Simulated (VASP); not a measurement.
Set up this calculation in VASP 6.6.1, as the native input.

```
Task                   : single point
Functional             : PBEsol
Potentials or basis    : VASP PAW PBE potentials, release 64 (Mg, Cl)
Cutoff                 : 520 eV
k mesh                 : 6 × 6 × 6
Occupations            : gaussian, width 0.05 eV
Spin                   : no spin polarisation
Dipole correction      : no
Further INCAR settings : ALGO = Normal; EDIFF = 1e-06; NBANDS = 15
```

The structure of MgCl2 lies in POSCAR:

```
MgCl2
1.0
    3.7015492220      0.0000000000      0.0000000000
    0.0000000000      3.7015492220      0.0000000000
    0.0000000000      0.0000000000      6.3964119776
Mg Cl
1 2
Direct
    0.5000000000      0.5000000000      0.0000000000
    0.0000000000      0.5000000000      0.2349740000
    0.5000000000      0.0000000000      0.7650260000
```

The cell comes from a database or a generator and needn't be the stable form of this composition.

The input as run:

INCAR

```
SYSTEM = MgCl2
PREC = Accurate
ENCUT = 520
EDIFF = 1E-6
ISMEAR = 0
SIGMA = 0.05
LREAL = .False.
LASPH = .True.
NELM = 80
ALGO = Normal
ISIF = 2
LWAVE = .False.
LCHARG = .False.
GGA = PS
NBANDS = 15
```

KPOINTS

```
regular mesh
0
Gamma
  6 6 6
  0 0 0
```

Potentials or basis: VASP PAW PBE potentials, release 64 (Mg, Cl).

Run with:

```console
$ cat potpaw_PBE.64/Mg/POTCAR potpaw_PBE.64/Cl/POTCAR > POTCAR
$ mpirun -np 1 vasp_std > vasp.out
```

Results of the run:

The pressure is -1.1 GPa, the largest force is 0.477 eV/Å and the band gap on the k mesh is 4.61 eV, indirect (least direct gap 4.77 eV).

Caveat: the PAW data sets were made with another functional, which shifts forces and pressure a little; this functional lacks dispersion, which binds the layers, so the pressure and a relaxed spacing across them are unreliable.

Wall time 33 s on 1 thread of Intel(R) Xeon(R) Platinum 8488C (Sapphire Rapids), with other jobs on the host, peak memory 0.21 GiB.
